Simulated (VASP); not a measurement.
# Gap, carriers and strain in Ta2PdSe6, part 3 of 3

Aim: the gap of Ta2PdSe6, the masses at its band edges and their response to strain. The start is a computed cell from the Materials Project.

VASP 6.6.1, plane waves and PAW; the level of theory is named at each step.

So far. Step 3 (Bands on a dense mesh): At -3.3 GPa the cell is away from the equilibrium volume of this level: left free, it would shrink.

### Step 4. Bands with spin-orbit coupling

This step: LDA, spin-orbit coupling; plane waves and PAW (Ta_pv, Pd, Se) (VASP 6.6.1).

Spin-orbit coupling can split and shift the band edges, more so for heavy elements, so the bands are solved again with spinors.

INCAR

```
SYSTEM = Ta2PdSe6
PREC = Accurate
ENCUT = 400
EDIFF = 1E-06
NELM = 100
ISMEAR = 0
SIGMA = 0.02
LREAL = .FALSE.
ALGO = Normal
GGA = CA
LNONCOLLINEAR = .TRUE.
MAGMOM = 0 0 0 0 0 0 0 0 0 0 0 0 0 0 0 0 0 0 0 0 0 0 0 0 0 0 0
NBANDS = 86
GGA_COMPAT = .FALSE.
LASPH = .TRUE.
LSORBIT = .TRUE.
LMAXMIX = 4
LORBIT = 11
LWAVE = .FALSE.
LCHARG = .FALSE.
KPAR = 8
ISIF = 2
```

POSCAR

```
Ta2PdSe6
1.0
    6.5689680000     -1.6998340000      0.0000000000
    6.5689680000      1.6998340000      0.0000000000
   -5.0943160000      0.0000000000      9.4678490000
Ta Pd Se
2 1 6
Direct
    0.6773901196      0.6773901196      0.2895620283
    0.3226098804      0.3226098804      0.7104379717
    0.0000000000      0.0000000000      0.0000000000
    0.2112206589      0.2112206589      0.1307840231
    0.7887793411      0.7887793411      0.8692159769
    0.6676103896      0.6676103896      0.5381138066
    0.0111043825      0.0111043825      0.2343583461
    0.9888956175      0.9888956175      0.7656416539
    0.3323896104      0.3323896104      0.4618861934
```

KPOINTS

```
Automatic mesh
0
Gamma
8 8 4
0 0 0
```

KPOINTS_OPT

```
Line mode
16
Line-mode
Reciprocal
  0.00000000   0.00000000   0.50000000 X
  0.00000000   0.00000000   0.00000000 GAMMA

  0.00000000   0.00000000   0.00000000 GAMMA
  0.00000000  -0.50000000   0.00000000 Y

  0.00000000  -0.50000000   0.50000000 L
  0.00000000   0.00000000   0.00000000 GAMMA

  0.00000000   0.00000000   0.00000000 GAMMA
  0.50000000   0.50000000  -0.50000000 Z

  0.50000000   0.50000000   0.00000000 N
  0.00000000   0.00000000   0.00000000 GAMMA

  0.00000000   0.00000000   0.00000000 GAMMA
  0.50000000   0.00000000  -0.50000000 M

  0.50000000   0.00000000   0.00000000 R
  0.00000000   0.00000000   0.00000000 GAMMA
```

PAW data sets: Ta_pv, Pd and Se (LDA family, release 64).

Launch:

```sh
$ mpirun -np 8 vasp_ncl
```

The program printed:

```text
[... set-up lines as in an earlier step ...]
 entering main loop
       N       E                     dE             d eps       ncg     rms          rms(c)
DAV:   1     0.440784410517E+03    0.44078E+03   -0.27810E+04 14744   0.116E+03
DAV:   2    -0.307600043141E+02   -0.47154E+03   -0.45475E+03 15916   0.288E+02
DAV:   3    -0.668558162377E+02   -0.36096E+02   -0.35289E+02 15840   0.744E+01
DAV:   4    -0.679863616585E+02   -0.11305E+01   -0.11194E+01 16816   0.130E+01
DAV:   5    -0.680173592893E+02   -0.30998E-01   -0.30929E-01 16808   0.203E+00    0.241E+01
DAV:   6    -0.654358793211E+02    0.25815E+01   -0.15779E+01 17440   0.205E+01    0.117E+01
DAV:   7    -0.649456340932E+02    0.49025E+00   -0.45173E+00 15910   0.118E+01    0.637E+00
DAV:   8    -0.647902079658E+02    0.15543E+00   -0.54194E-01 15632   0.486E+00    0.130E+00
DAV:   9    -0.647775447534E+02    0.12663E-01   -0.10297E-01 17302   0.149E+00    0.509E-01
DAV:  10    -0.647757613399E+02    0.17834E-02   -0.11186E-02 15688   0.794E-01    0.287E-01
DAV:  11    -0.647753379683E+02    0.42337E-03   -0.49529E-03 15528   0.410E-01    0.113E-01
DAV:  12    -0.647753326466E+02    0.53218E-05   -0.48604E-04 15792   0.115E-01    0.692E-02
DAV:  13    -0.647753265920E+02    0.60546E-05   -0.81620E-05 16120   0.349E-02    0.405E-02
DAV:  14    -0.647753305668E+02   -0.39748E-05   -0.15323E-05 16624   0.207E-02    0.130E-02
DAV:  15    -0.647753295166E+02    0.10502E-05   -0.80191E-06 15792   0.169E-02    0.599E-03
DAV:  16    -0.647753296745E+02   -0.15793E-06   -0.15747E-06 11048   0.530E-03
   1 F= -.64775330E+02 E0= -.64775002E+02  d E =-.655431E-03  mag=    -0.0000    -0.0000     0.0000
 Start KPOINTS_OPT (optional k-point list driver)
k-point batch [1-78\112]
       N       E                     dE             ncg
DAV:   1     0.542763383612E+04   -0.35538E+05    14760
DAV:   2    -0.319535187681E+05   -0.37381E+05    16030
DAV:   3    -0.348565466299E+05   -0.29030E+04    16008
DAV:   4    -0.349636675613E+05   -0.10712E+03    17144
DAV:   5    -0.349667563163E+05   -0.30888E+01    17464
DAV:   6    -0.349668521616E+05   -0.95845E-01    17800
DAV:   7    -0.349668555117E+05   -0.33501E-02    18512
DAV:   8    -0.349668555958E+05   -0.84127E-04    15928
DAV:   9    -0.349668555996E+05   -0.37962E-05    11104
DAV:  10    -0.349668556001E+05   -0.41385E-06    10576
k-point batch [79-112\112]
       N       E                     dE             ncg
DAV:   1     0.219404851879E+05   -0.29564E+05     6432
DAV:   2     0.614089787028E+04   -0.15800E+05     6914
DAV:   3     0.495810509451E+04   -0.11828E+04     6904
DAV:   4     0.491704612532E+04   -0.41059E+02     7560
DAV:   5     0.491598267085E+04   -0.10635E+01     7424
DAV:   6     0.491594299300E+04   -0.39678E-01     7888
DAV:   7     0.491594180948E+04   -0.11835E-02     7952
DAV:   8     0.491594177856E+04   -0.30913E-04     6848
DAV:   9     0.491594177715E+04   -0.14162E-05     4936
DAV:  10     0.491594177699E+04   -0.15718E-06     4528
```

Run time: 13 min. Hardware: 8 MPI ranks of Intel Xeon 6975P-C (Granite Rapids), shared host; peak memory 20 GiB.

From OUTCAR (step 4):

```text
The static configuration has the point symmetry C_2h.

 Found     78 irreducible k-points:

   k-points           NKPTS =     78   k-points in BZ     NKDIM =     78   number of bands    NBANDS=     86

   NELECT =      68.0000    total number of electrons

 E-fermi :   3.6904

 k-point     1 :       0.0000    0.0000    0.0000
  band No.  band energies     occupation
    ...
     62       2.6089      1.00000
     63       3.0119      1.00000
     64       3.0119      1.00000
     65       3.6310      0.99999
     66       3.6310      0.99999
     67       3.7298      0.00262
     68       3.7298      0.00262
     69       4.1078      0.00000
     70       4.1078      0.00000
     71       5.0397      0.00000
    ...

 k-point     2 :       0.1250    0.0000   -0.0000
  band No.  band energies     occupation
    ...
     64       2.7343      1.00000
     65       3.1056      1.00000
     66       3.1056      1.00000
     67       3.5438      1.00000
     68       3.5438      1.00000
     69       4.3636      0.00000
     70       4.3636      0.00000
     71       5.1396      0.00000
     72       5.1396      0.00000
     73       5.2438      0.00000
    ...

  Total       -2.2263182     -5.3932698     -5.9092589      0.0000000      0.0000000     -0.5974674
  in kB      -16.8699130    -40.8674704    -44.7773743      0.0000000      0.0000000     -4.5273054
  external PRESSURE =     -34.1715859 kB  Pullay stress =       0.0000000 kB

 POSITION                                       TOTAL-FORCE (eV/Angst)
 -----------------------------------------------------------------------------------
      7.42439      0.00000      2.74153        -0.002759      0.000000      0.006851
      0.61923      0.00000      6.72632         0.002759      0.000000     -0.006851
      0.00000      0.00000      0.00000         0.000000      0.000000      0.000000
      2.10875      0.00000      1.23824         0.011066      0.000000     -0.014917
      5.93487      0.00000      8.22961        -0.011066      0.000000      0.014917
      6.02970      0.00000      5.09478        -0.009846      0.000000      0.004943
     -1.04801      0.00000      2.21887        -0.010420      0.000000     -0.009098
      9.09163      0.00000      7.24898         0.010420      0.000000      0.009098
      2.01392      0.00000      4.37307         0.009846      0.000000     -0.004943
 -----------------------------------------------------------------------------------
    total drift:                               -0.000000     -0.000000      0.000000

  FREE ENERGIE OF THE ION-ELECTRON SYSTEM (eV)
  ---------------------------------------------------
  free  energy   TOTEN  =       -64.7753296745 eV

  energy  without entropy=      -64.7746742440  energy(sigma->0) =      -64.77500196

 Spin-Orbit-Coupling matrix elements
 Ion:    1  E_soc:     -1.3930067
 Ion:    2  E_soc:     -1.3930067
 Ion:    3  E_soc:     -0.0667563
 Ion:    4  E_soc:     -0.0478765
 Ion:    5  E_soc:     -0.0478765
 Ion:    6  E_soc:     -0.0469394
 Ion:    7  E_soc:     -0.0482918
 Ion:    8  E_soc:     -0.0482918
 Ion:    9  E_soc:     -0.0469394

 total charge
# of ion       s       p       d       tot
------------------------------------------
    1        0.299   6.172   2.327   8.798
    2        0.299   6.172   2.327   8.798
    3        0.469   0.549   8.520   9.538
    4        1.478   2.333   0.054   3.865
    5        1.478   2.333   0.054   3.865
    6        1.478   2.330   0.048   3.856
    7        1.481   2.314   0.053   3.847
    8        1.481   2.314   0.053   3.847
    9        1.478   2.330   0.048   3.856
--------------------------------------------------
tot          9.940  26.847  13.482  50.269

 magnetization (x)
# of ion       s       p       d       tot
------------------------------------------
    1        0.000   0.000   0.000   0.000
    2        0.000   0.000   0.000   0.000
    3        0.000   0.000   0.000   0.000
    4        0.000   0.000   0.000   0.000
    5        0.000   0.000   0.000   0.000
    6        0.000   0.000   0.000   0.000
    7        0.000   0.000   0.000   0.000
    8        0.000   0.000   0.000   0.000
    9        0.000   0.000   0.000   0.000
--------------------------------------------------
tot          0.000   0.000   0.000   0.000

 magnetization (y)
# of ion       s       p       d       tot
------------------------------------------
    1       -0.000   0.000   0.000   0.000
    2       -0.000   0.000   0.000   0.000
    3        0.000  -0.000  -0.000  -0.000
    4       -0.000  -0.000   0.000  -0.000
    5       -0.000  -0.000   0.000  -0.000
    6       -0.000  -0.000   0.000  -0.000
    7       -0.000   0.000   0.000   0.000
    8       -0.000   0.000   0.000   0.000
    9       -0.000  -0.000   0.000  -0.000
--------------------------------------------------
tot          0.000  -0.000   0.000   0.000

 magnetization (z)
# of ion       s       p       d       tot
------------------------------------------
    1        0.000   0.000   0.000   0.000
    2        0.000   0.000   0.000   0.000
    3        0.000   0.000   0.000   0.000
    4        0.000   0.000   0.000   0.000
    5        0.000   0.000   0.000   0.000
    6        0.000   0.000   0.000   0.000
    7        0.000   0.000   0.000   0.000
    8        0.000   0.000   0.000   0.000
    9        0.000   0.000   0.000   0.000
--------------------------------------------------
tot          0.000   0.000   0.000   0.000

[... 7 parts as in an earlier step ...]

[... 5 further parts left out ...]
```

LASPH is switched on together with spin-orbit coupling, so the change from the scalar run holds both.

Numbers from this step:

```yaml
scf_cycles: 16
bands: 86
irreducible_k_points: 78
free_energy_toten: -64.7753 eV
energy_at_zero_smearing: -64.7750 eV
fermi_energy: 3.690 eV
pressure: -3.417 GPa
```

The spin moment in the PAW sphere vanishes on all atoms.

On-site spin-orbit energy by atom:

```tsv
atom	on-site spin-orbit energy (eV)
Ta1	-1.39
Ta2	-1.39
Pd3	-0.07
Se4	-0.05
Se5	-0.05
Se6	-0.05
Se7	-0.05
Se8	-0.05
Se9	-0.05
```

Electronic bands along the path, in eV, zero at the Fermi level; # counts the bands kept:

```tsv
point	#41	#42	#43	#44	#45	#46	#47	#48
X	-0.64	-0.64	0.38	0.38	0.40	0.40	0.70	0.70
0.47 of the way	-0.29	-0.29	0.15	0.15	0.60	0.60	0.93	0.93
Γ	-0.06	-0.06	0.04	0.04	0.42	0.42	1.35	1.35
0.47 of the way	-0.87	-0.87	-0.16	-0.16	0.94	0.94	1.61	1.61
Y	-0.92	-0.92	-0.64	-0.64	-0.04	-0.04	1.20	1.20
jump to L	-0.84	-0.84	-0.62	-0.62	0.02	0.02	1.22	1.22
0.47 of the way	-0.97	-0.97	-0.19	-0.19	1.06	1.06	1.63	1.63
Γ	-0.06	-0.06	0.04	0.04	0.42	0.42	1.35	1.35
0.47 of the way	-0.10	-0.10	0.01	0.01	0.39	0.39	1.05	1.05
Z	-0.09	-0.09	0.11	0.11	0.35	0.35	0.68	0.68
jump to N	-0.65	-0.65	0.35	0.35	0.36	0.36	0.64	0.64
0.53 of the way	-0.29	-0.29	0.00	0.00	0.55	0.55	0.91	0.91
Γ	-0.06	-0.06	0.04	0.04	0.42	0.42	1.35	1.35
0.47 of the way	-0.90	-0.90	-0.16	-0.16	0.98	0.98	1.55	1.55
M	-0.84	-0.84	-0.62	-0.62	0.02	0.02	1.22	1.22
jump to R	-0.92	-0.92	-0.64	-0.64	-0.04	-0.04	1.20	1.20
0.53 of the way	-0.87	-0.87	-0.16	-0.16	0.94	0.94	1.61	1.61
Γ	-0.06	-0.06	0.04	0.04	0.42	0.42	1.35	1.35
```

Of the projections kept (Ta, Pd, Se), the largest for each band there; the rest of the weight can lie on other orbitals:

```tsv
point	#41	#42	#43	#44	#45	#46	#47	#48
X	Se 0.86	Se 0.86	Ta 0.41	Ta 0.41	Ta 0.67	Ta 0.67	Se 0.82	Se 0.82
Γ	Ta 0.46	Ta 0.46	Se 0.48	Se 0.48	Se 0.88	Se 0.88	Se 0.54	Se 0.54
Y	Se 0.77	Se 0.77	Pd 0.79	Pd 0.79	Ta 0.77	Ta 0.77	Ta 0.53	Ta 0.53
L	Se 0.77	Se 0.77	Pd 0.77	Pd 0.77	Ta 0.72	Ta 0.72	Ta 0.63	Ta 0.63
Γ	Ta 0.46	Ta 0.46	Se 0.48	Se 0.48	Se 0.88	Se 0.88	Se 0.54	Se 0.54
Z	Se 0.58	Se 0.58	Ta 0.43	Ta 0.43	Se 0.84	Se 0.84	Ta 0.53	Ta 0.53
```

### Step 5. Outcome

| Item | Value |
| --- | --- |
| gap, LDA | none |
| gap with spin-orbit coupling | none |

**Reading.** At this level the bands overlap or touch. Masses were not obtained, since there is no gap at this level. The strain response was not obtained, since there is no gap at this level.

[Lines on the potential files, build, host, timing and source positions are cut from VASP's logs without a mark.]

[Logs are printed without paths, hosts, clocks, repeated set-up lines and the standing remarks that a program may print on its own settings, such as how far it seeks lower states.]

[Hosts, paths, dates, database ids (printed as entryN), source tags and the programs' standing remarks are cut or masked in the printed files.]

[In band tables of VASP the shares of atoms and orbitals are scaled to a sum of 1 inside the atoms' spheres.]
